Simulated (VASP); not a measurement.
# CsIrO3 (Pm-3m) in VASP: a series of runs

CsIrO3 is run at these levels: PBEsol; tasks: single point.

All numbers are computed with VASP 6.6.1; they aren't measurements. Logs are shortened: lines on timing, memory, paths and dates and some standing lists are left out, and cuts for length are marked.

### 1 The cell of the first run

The structure is cubic, space group Pm-3m (No. 221). The conventional cell has a = 4.094 Å, b = 4.094 Å, c = 4.094 Å, α = 90.00°, β = 90.00°, γ = 90.00°. Within 3.8 Å of Cs (site symmetry m-3m) lie 12 O at 2.89 Å and 8 Ir at 3.55 Å. Within 2.7 Å of Ir (site symmetry m-3m) lie 6 O at 2.05 Å. Within 2.7 Å of O (site symmetry 4/mmm) lie 2 Ir at 2.05 Å.

### 2 Single point, PBEsol

Contents of INCAR:

```
SYSTEM = CsIrO3
ALGO = Normal
EDIFF = 1E-6
ENCUT = 700
GGA = PS
GGA_COMPAT = .FALSE.
ISIF = 2
ISMEAR = 0
LASPH = .TRUE.
LCHARG = .FALSE.
LREAL = .FALSE.
LWAVE = .FALSE.
NBANDS = 30
NELM = 120
PREC = Accurate
SIGMA = 0.1
```

Contents of KPOINTS:

```
k-points
0
G
  6 6 6
  0 0 0
```

Contents of POSCAR:

```
CsIrO3
1.0
    4.0936770000      0.0000000000      0.0000000000
    0.0000000000      4.0936770000      0.0000000000
    0.0000000000      0.0000000000      4.0936770000
Cs Ir O
1 1 3
Direct
    0.0000000000      0.0000000000      0.0000000000
    0.5000000000      0.5000000000      0.5000000000
    0.5000000000      0.5000000000      0.0000000000
    0.5000000000      0.0000000000      0.5000000000
    0.0000000000      0.5000000000      0.5000000000
```

Potentials or basis: VASP PAW PBE potentials, release 64 (Cs_sv, Ir_sv_GW, O).

Launch:

```console
$ cat potpaw_PBE.64/Cs_sv/POTCAR potpaw_PBE.64/Ir_sv_GW/POTCAR potpaw_PBE.64/O/POTCAR > POTCAR
$ mpirun -np 1 vasp_std > vasp.out
```

OUTCAR:

```text
SYSTEM = CsIrO3
   EDIFF = 1E-6
   ENCUT = 700
   GGA = PS
   ISIF = 2
   ISMEAR = 0
   LASPH = .TRUE.
   LREAL = .FALSE.
   NELM = 120
   PREC = Accurate

 ion  position               nearest neighbor table
   1  0.000  0.000  0.000-
   2  0.500  0.500  0.500-   3 2.05   4 2.05   5 2.05   3 2.05   4 2.05   5 2.05
   3  0.500  0.500  0.000-   2 2.05   2 2.05
   4  0.500  0.000  0.500-   2 2.05   2 2.05
   5  0.000  0.500  0.500-   2 2.05   2 2.05

  LATTYP: Found a simple cubic cell.
 ALAT       =     4.0936770000

  Lattice vectors:

 A1 = (   4.0936770000,   0.0000000000,   0.0000000000)
 A2 = (   0.0000000000,   4.0936770000,   0.0000000000)
 A3 = (   0.0000000000,   0.0000000000,   4.0936770000)

Analysis of symmetry for initial positions (statically):
=====================================================================
 Subroutine PRICEL returns:
 Original cell was already a primitive cell.

 Routine SETGRP: Setting up the symmetry group for a
 simple cubic supercell.

 Subroutine GETGRP returns: Found 48 space group operations
 (whereof 48 operations were pure point group operations)
 out of a pool of 48 trial point group operations.

The static configuration has the point symmetry O_h .

Analysis of symmetry for dynamics (positions and initial velocities):
=====================================================================
 Subroutine PRICEL returns:
 Original cell was already a primitive cell.

 Routine SETGRP: Setting up the symmetry group for a
 simple cubic supercell.

 Subroutine GETGRP returns: Found 48 space group operations
 (whereof 48 operations were pure point group operations)
 out of a pool of 48 trial point group operations.

The dynamic configuration has the point symmetry O_h .

 Subroutine INISYM returns: Found 48 space group operations
 (whereof 48 operations are pure point group operations),
 and found     1 'primitive' translations

----------------------------------------------------------------------------------------

                                     Primitive cell

  volume of cell :      68.6026

  direct lattice vectors                    reciprocal lattice vectors
     4.093677000  0.000000000  0.000000000     0.244279165  0.000000000  0.000000000
     0.000000000  4.093677000  0.000000000     0.000000000  0.244279165  0.000000000
     0.000000000  0.000000000  4.093677000     0.000000000  0.000000000  0.244279165

  length of vectors
     4.093677000  4.093677000  4.093677000     0.244279165  0.244279165  0.244279165

  position of ions in fractional coordinates (direct lattice)
     0.000000000  0.000000000  0.000000000
     0.500000000  0.500000000  0.500000000
     0.500000000  0.500000000  0.000000000
     0.500000000  0.000000000  0.500000000
     0.000000000  0.500000000  0.500000000

  ion indices of the primitive-cell ions
   primitive index   ion index
                 1           1
                 2           2
                 3           3
                 4           4
                 5           5

----------------------------------------------------------------------------------------

 KPOINTS: k-points

Automatic generation of k-mesh.
 Grid dimensions read from file:
 generate k-points for:    6    6    6

 Generating k-lattice:

  Cartesian coordinates                     Fractional coordinates (reciprocal lattice)
     0.040713194  0.000000000  0.000000000     0.166666667  0.000000000  0.000000000
     0.000000000  0.040713194  0.000000000     0.000000000  0.166666667  0.000000000
     0.000000000  0.000000000  0.040713194     0.000000000  0.000000000  0.166666667

  Length of vectors
     0.040713194  0.040713194  0.040713194

  Shift w.r.t. Gamma in fractional coordinates (k-lattice)
     0.000000000  0.000000000  0.000000000

 Subroutine IBZKPT returns following result:
 ===========================================

 Found     20 irreducible k-points:

 Following reciprocal coordinates:
            Coordinates               Weight
  0.000000  0.000000  0.000000      1.000000
  0.166667  0.000000  0.000000      6.000000
  0.333333  0.000000  0.000000      6.000000
  0.500000  0.000000  0.000000      3.000000
  0.166667  0.166667  0.000000     12.000000
  0.333333  0.166667  0.000000     24.000000
[... 12 lines left out ...]
  0.500000  0.500000  0.333333      6.000000
  0.500000  0.500000  0.500000      1.000000
   k-points           NKPTS =     20   k-points in BZ     NKDIM =     20   number of bands    NBANDS=     30
   number of dos      NEDOS =    301   number of ions     NIONS =      5
   total plane-waves  NPLWV =  46656
   dimension x,y,z NGX =    36 NGY =   36 NGZ =   36
   dimension x,y,z NGXF=    72 NGYF=   72 NGZF=   72
   ions per type =               1   1   3
   NGX,Y,Z   is equivalent  to a cutoff of  14.62, 14.62, 14.62 a.u.
   NGXF,Y,Z  is equivalent  to a cutoff of  29.24, 29.24, 29.24 a.u.
 SYSTEM =  CsIrO3
   PREC   = accura    normal or accurate (medium, high low for compatibility)
   ISTART =      0    job   : 0-new  1-cont  2-samecut
   ICHARG =      2    charge: 1-file 2-atom 10-const
   ISPIN  =      1    spin polarized calculation?
   LNONCOLLINEAR =      F non collinear calculations
   LSORBIT =      F    spin-orbit coupling
   LASPH  =      T    aspherical Exc in radial PAW
   ENCUT  =  700.0 eV  51.45 Ry    7.17 a.u.   8.83  8.83  8.83*2*pi/ulx,y,z
   NELM   =    120;   NELMIN=  2; NELMDL= -5     # of ELM steps
   EDIFF  = 0.1E-05   stopping-criterion for ELM
   LREAL  =      F    real-space projection
   EDIFFG = 0.1E-04   stopping-criterion for IOM
   NSW    =      0    number of steps for IOM
   IBRION =     -1    ionic relax: 0-MD 1-quasi-New 2-CG
   NFREE  =      0    steps in history (QN), initial steepest desc. (CG)
   ISIF   =      2    stress and relaxation
   ISYM   =      2    0-nonsym 1-usesym 2-fastsym
   POTIM  = 0.5000    time-step for ionic-motion
   TEBEG  =    0.0;   TEEND  =   0.0 temperature during run
   PSTRESS=    0.0 pullay stress
   NELECT =      44.0000    total number of electrons
   NUPDOWN=      -1.0000    fix difference up-down
   EMIN   =  10.00;   EMAX   =-10.00  energy-range for DOS
   EFERMI =   0.00;   METHOD = LEGACY
   ISMEAR =     0;   SIGMA  =   0.10  broadening in eV -4-tet -1-fermi 0-gaus
   EFERMI_NEDOS =   21; number of points for ismear=-14 and -15
   IALGO  =     38    algorithm
   IMIX   =      4    mixing-type and parameters
     AMIX     =   0.40;   BMIX     =  1.00
     AMIX_MAG =   1.60;   BMIX_MAG =  1.00
  volume/ion in A,a.u.               =      13.72        92.59
  Fermi-wavevector in a.u.,A,eV,Ry     =   1.411818  2.667950 27.119554  1.993231
  Thomas-Fermi vector in A             =   2.533631
   LORBIT       =      0    0 simple, 1 ext, 2 COOP (PROOUT), +10 PAW based schemes
   GGA     = PS    functional components
   LHFCALC =     F    Hartree Fock is set to
   AEXX    =    0.0000 exact exchange contribution
   IVDW    =     0    specifies the selected vdW correction
   LEPSILON=     F    determine dielectric tensor
   LRPA    =     F    only Hartree local field effects (RPA)
 non-spin polarized calculation
 Gauss-broadening in eV      SIGMA  =   0.10
  energy-cutoff  :      700.00
  volume of cell :       68.60
 maximum number of plane-waves:      2916
 NGX is ok and might be reduce to    36
   NGX = 17   NGY = 17   NGZ = 17

 number of electron      43.9999987 magnetization

 Free energy of the ion-electron system (eV)
  ---------------------------------------------------
  ext. energy  EPLUGINS =         0.00000000
  ---------------------------------------------------
  free energy    TOTEN  =       -30.69832282 eV

  energy without entropy =      -30.66833258  energy(sigma->0) =      -30.68332770

 E-fermi :   4.3414     XC(G=0): -11.7279

 val. band max:        4.3399374148   @ k =   0.5000   0.3333   0.0000
 cond. band min:       4.3850960508   @ k =   0.5000   0.1667   0.1667
 fundamental gap:      0.0451586360
 Fermi energy:         4.3414087234

 k-point     1 :       0.0000    0.0000    0.0000
  band No.  band energies     occupation
      1     -89.6749      2.00000
      2     -46.3393      2.00000
      3     -46.3393      2.00000
      4     -46.3393      2.00000
      5     -15.7791      2.00000
      6     -13.4973      2.00000
[... 22 lines left out ...]
     29      14.2234      0.00000
     30      14.2234      0.00000

 k-point     2 :       0.1667    0.0000    0.0000
  band No.  band energies     occupation
      1     -89.6749      2.00000
      2     -46.3406      2.00000
      3     -46.3392      2.00000
      4     -46.3392      2.00000
      5     -15.6498      2.00000
      6     -13.5347      2.00000
[... 22 lines left out ...]
     29      14.1186      0.00000
     30      14.3148      0.00000

 k-point     3 :       0.3333    0.0000    0.0000
  band No.  band energies     occupation
      1     -89.6749      2.00000
      2     -46.3432      2.00000
      3     -46.3391      2.00000
      4     -46.3391      2.00000
      5     -15.3138      2.00000
      6     -13.8980      2.00000
[... 22 lines left out ...]
     29      13.9152      0.00000
     30      14.3882      0.00000

 k-point     4 :       0.5000    0.0000    0.0000
  band No.  band energies     occupation
      1     -89.6749      2.00000
      2     -46.3445      2.00000
      3     -46.3390      2.00000
      4     -46.3390      2.00000
      5     -15.0444      2.00000
      6     -14.1973      2.00000
[... 484 lines left out ...]
     29      14.6524      0.00000
     30      15.5837      0.00000

 k-point    19 :       0.5000    0.5000    0.3333
  band No.  band energies     occupation
      1     -89.6749      2.00000
      2     -46.3440      2.00000
      3     -46.3440      2.00000
      4     -46.3427      2.00000
      5     -14.6191      2.00000
      6     -13.3194      2.00000
[... 22 lines left out ...]
     29      15.1570      0.00000
     30      15.5380      0.00000

 k-point    20 :       0.5000    0.5000    0.5000
  band No.  band energies     occupation
      1     -89.6748      2.00000
      2     -46.3440      2.00000
      3     -46.3440      2.00000
      4     -46.3440      2.00000
      5     -14.5880      2.00000
      6     -13.1362      2.00000
[... 22 lines left out ...]
     29      15.6218      0.00000
     30      16.5472      0.00000

------------------------ aborting loop because EDIFF is reached ----------------------------------------

  FORCE on cell =-STRESS in cart. coord.  units (eV):
  Direction    XX          YY          ZZ          XY          YZ          ZX
  --------------------------------------------------------------------------------------
  -------------------------------------------------------------------------------------
  Total       -3.6342971     -3.6342971     -3.6342971     -0.0000000     -0.0000000      0.0000000
  in kB      -84.8770535    -84.8770535    -84.8770535     -0.0000000     -0.0000000      0.0000000
  external PRESSURE =     -84.8770535 kB  Pullay stress =       0.0000000 kB

 VOLUME and BASIS-vectors are now :
 -----------------------------------------------------------------------------
  energy-cutoff  :      700.00
  volume of cell :       68.60
      direct lattice vectors                 reciprocal lattice vectors
     4.093677000  0.000000000  0.000000000     0.244279165  0.000000000  0.000000000
     0.000000000  4.093677000  0.000000000     0.000000000  0.244279165  0.000000000
     0.000000000  0.000000000  4.093677000     0.000000000  0.000000000  0.244279165

 POSITION                                       TOTAL-FORCE (eV/Angst)
 -----------------------------------------------------------------------------------
      0.00000      0.00000      0.00000         0.000000      0.000000      0.000000
      2.04684      2.04684      2.04684         0.000000      0.000000      0.000000
      2.04684      2.04684      0.00000         0.000000      0.000000      0.000000
      2.04684      0.00000      2.04684         0.000000      0.000000      0.000000
      0.00000      2.04684      2.04684         0.000000      0.000000      0.000000
 -----------------------------------------------------------------------------------
    total drift:                                0.000000      0.000000      0.000000

  FREE ENERGIE OF THE ION-ELECTRON SYSTEM (eV)
  ---------------------------------------------------
  free  energy   TOTEN  =       -30.6983228179 eV

  energy  without entropy=      -30.6683325760  energy(sigma->0) =      -30.68332770
```

Wall time 62 s (1 thread of AMD EPYC 9R14 (Zen 4), shared host); peak memory 0.22 GiB.

What came out:

```
Free energy            : -30.6983 eV
Pressure               : -8.5 GPa
Band gap on the k mesh : zero (bands 22 and 23 overlap by 2.22 eV)
```

Levels at points of the mesh, in eV from the Fermi level:
| k point | band 18 | band 19 | band 20 | band 21 | band 22 | band 23 | band 24 | band 25 | band 26 | band 27 |
| --- | --- | --- | --- | --- | --- | --- | --- | --- | --- | --- |
| (0.00, 0.00, 0.00) | -2.26 | -2.26 | -2.26 | -1.21 | -1.21 | -1.21 | -0.69 | -0.69 | 4.86 | 5.99 |
| (0.50, 0.00, 0.00) | -2.87 | -2.75 | -2.29 | -2.29 | -0.69 | 0.12 | 0.12 | 1.91 | 7.67 | 8.25 |
| (0.50, 0.50, 0.00) | -1.44 | -1.44 | -1.34 | -0.03 | -0.03 | 0.42 | 0.43 | 5.20 | 8.05 | 9.01 |
| (0.50, 0.50, 0.50) | -1.30 | -1.30 | -1.30 | 1.00 | 1.00 | 1.00 | 5.20 | 5.20 | 6.84 | 6.84 |

Caveat: the cell stands under tension; the PAW data sets were made with another functional, which shifts forces and pressure a little; spin-orbit coupling is left out, which moves the levels of the heavy elements.

### 3 Single point, PBEsol

Contents of INCAR:

```
PREC = Accurate
ENCUT = 700
EDIFF = 1E-6
ISMEAR = 0
SIGMA = 0.1
LREAL = F
LASPH = T
NELM = 120
ALGO = Normal
ISIF = 2
LWAVE = F
LCHARG = T
GGA = PS
LELF = T
LVHAR = T
NBANDS = 30
GGA_COMPAT = F
```

Contents of KPOINTS:

```
Automatic mesh
0
Gamma
  6 6 6
```

POSCAR is that of step 2.

Potentials or basis: VASP PAW PBE potentials, release 64 (Cs_sv, Ir_sv_GW, O).

Launch:

```console
$ cat potpaw_PBE.64/Cs_sv/POTCAR potpaw_PBE.64/Ir_sv_GW/POTCAR potpaw_PBE.64/O/POTCAR > POTCAR
$ mpirun -np 1 vasp_std > vasp.out
```

OUTCAR:

```text
PREC = Accurate
   ENCUT = 700
   EDIFF = 1E-6
   ISMEAR = 0
   LREAL = F
   LASPH = T
   NELM = 120
   ISIF = 2
   GGA = PS

 ion  position               nearest neighbor table
   1  0.000  0.000  0.000-
   2  0.500  0.500  0.500-   3 2.05   4 2.05   5 2.05   3 2.05   4 2.05   5 2.05
   3  0.500  0.500  0.000-   2 2.05   2 2.05
   4  0.500  0.000  0.500-   2 2.05   2 2.05
   5  0.000  0.500  0.500-   2 2.05   2 2.05
[... 856 lines left out ...]
  Direction    XX          YY          ZZ          XY          YZ          ZX
  --------------------------------------------------------------------------------------
  -------------------------------------------------------------------------------------
  Total       -3.6342971     -3.6342971     -3.6342971     -0.0000000     -0.0000000      0.0000000
  in kB      -84.8770529    -84.8770529    -84.8770529     -0.0000000     -0.0000000      0.0000000
  external PRESSURE =     -84.8770529 kB  Pullay stress =       0.0000000 kB

 VOLUME and BASIS-vectors are now :
 -----------------------------------------------------------------------------
  energy-cutoff  :      700.00
  volume of cell :       68.60
      direct lattice vectors                 reciprocal lattice vectors
     4.093677000  0.000000000  0.000000000     0.244279165  0.000000000  0.000000000
     0.000000000  4.093677000  0.000000000     0.000000000  0.244279165  0.000000000
     0.000000000  0.000000000  4.093677000     0.000000000  0.000000000  0.244279165

 POSITION                                       TOTAL-FORCE (eV/Angst)
 -----------------------------------------------------------------------------------
      0.00000      0.00000      0.00000         0.000000      0.000000      0.000000
      2.04684      2.04684      2.04684         0.000000      0.000000      0.000000
      2.04684      2.04684      0.00000         0.000000      0.000000      0.000000
      2.04684      0.00000      2.04684         0.000000      0.000000      0.000000
      0.00000      2.04684      2.04684         0.000000      0.000000      0.000000
 -----------------------------------------------------------------------------------
    total drift:                                0.000000      0.000000      0.000000

  FREE ENERGIE OF THE ION-ELECTRON SYSTEM (eV)
  ---------------------------------------------------
  free  energy   TOTEN  =       -30.6983228186 eV

  energy  without entropy=      -30.6683325766  energy(sigma->0) =      -30.68332770
```

It took 28 s on 1 thread of Intel Xeon 6975P-C (Granite Rapids), shared host; peak memory 0.24 GiB.

What came out:

- Free energy: -30.6983 eV
- Pressure: -8.5 GPa
- Band gap on the k mesh: zero (bands 22 and 23 overlap by 2.22 eV)

Levels at points of the mesh, in eV from the Fermi level:
```tsv
k point	band 18	band 19	band 20	band 21	band 22	band 23	band 24	band 25	band 26	band 27
(0.00, 0.00, 0.00)	-2.26	-2.26	-2.26	-1.21	-1.21	-1.21	-0.69	-0.69	4.86	5.99
(0.50, 0.00, 0.00)	-2.87	-2.75	-2.29	-2.29	-0.69	0.12	0.12	1.91	7.67	8.25
(0.50, 0.50, 0.00)	-1.44	-1.44	-1.34	-0.03	-0.03	0.42	0.43	5.20	8.05	9.01
(0.50, 0.50, 0.50)	-1.30	-1.30	-1.30	1.00	1.00	1.00	5.20	5.20	6.84	6.84
```

Caveat: the cell stands under tension; the PAW data sets were made with another functional, which shifts forces and pressure a little; spin-orbit coupling is left out, which moves the levels of the heavy elements.

The gap in the log of VASP goes by the Fermi energy; the results here count the filled bands.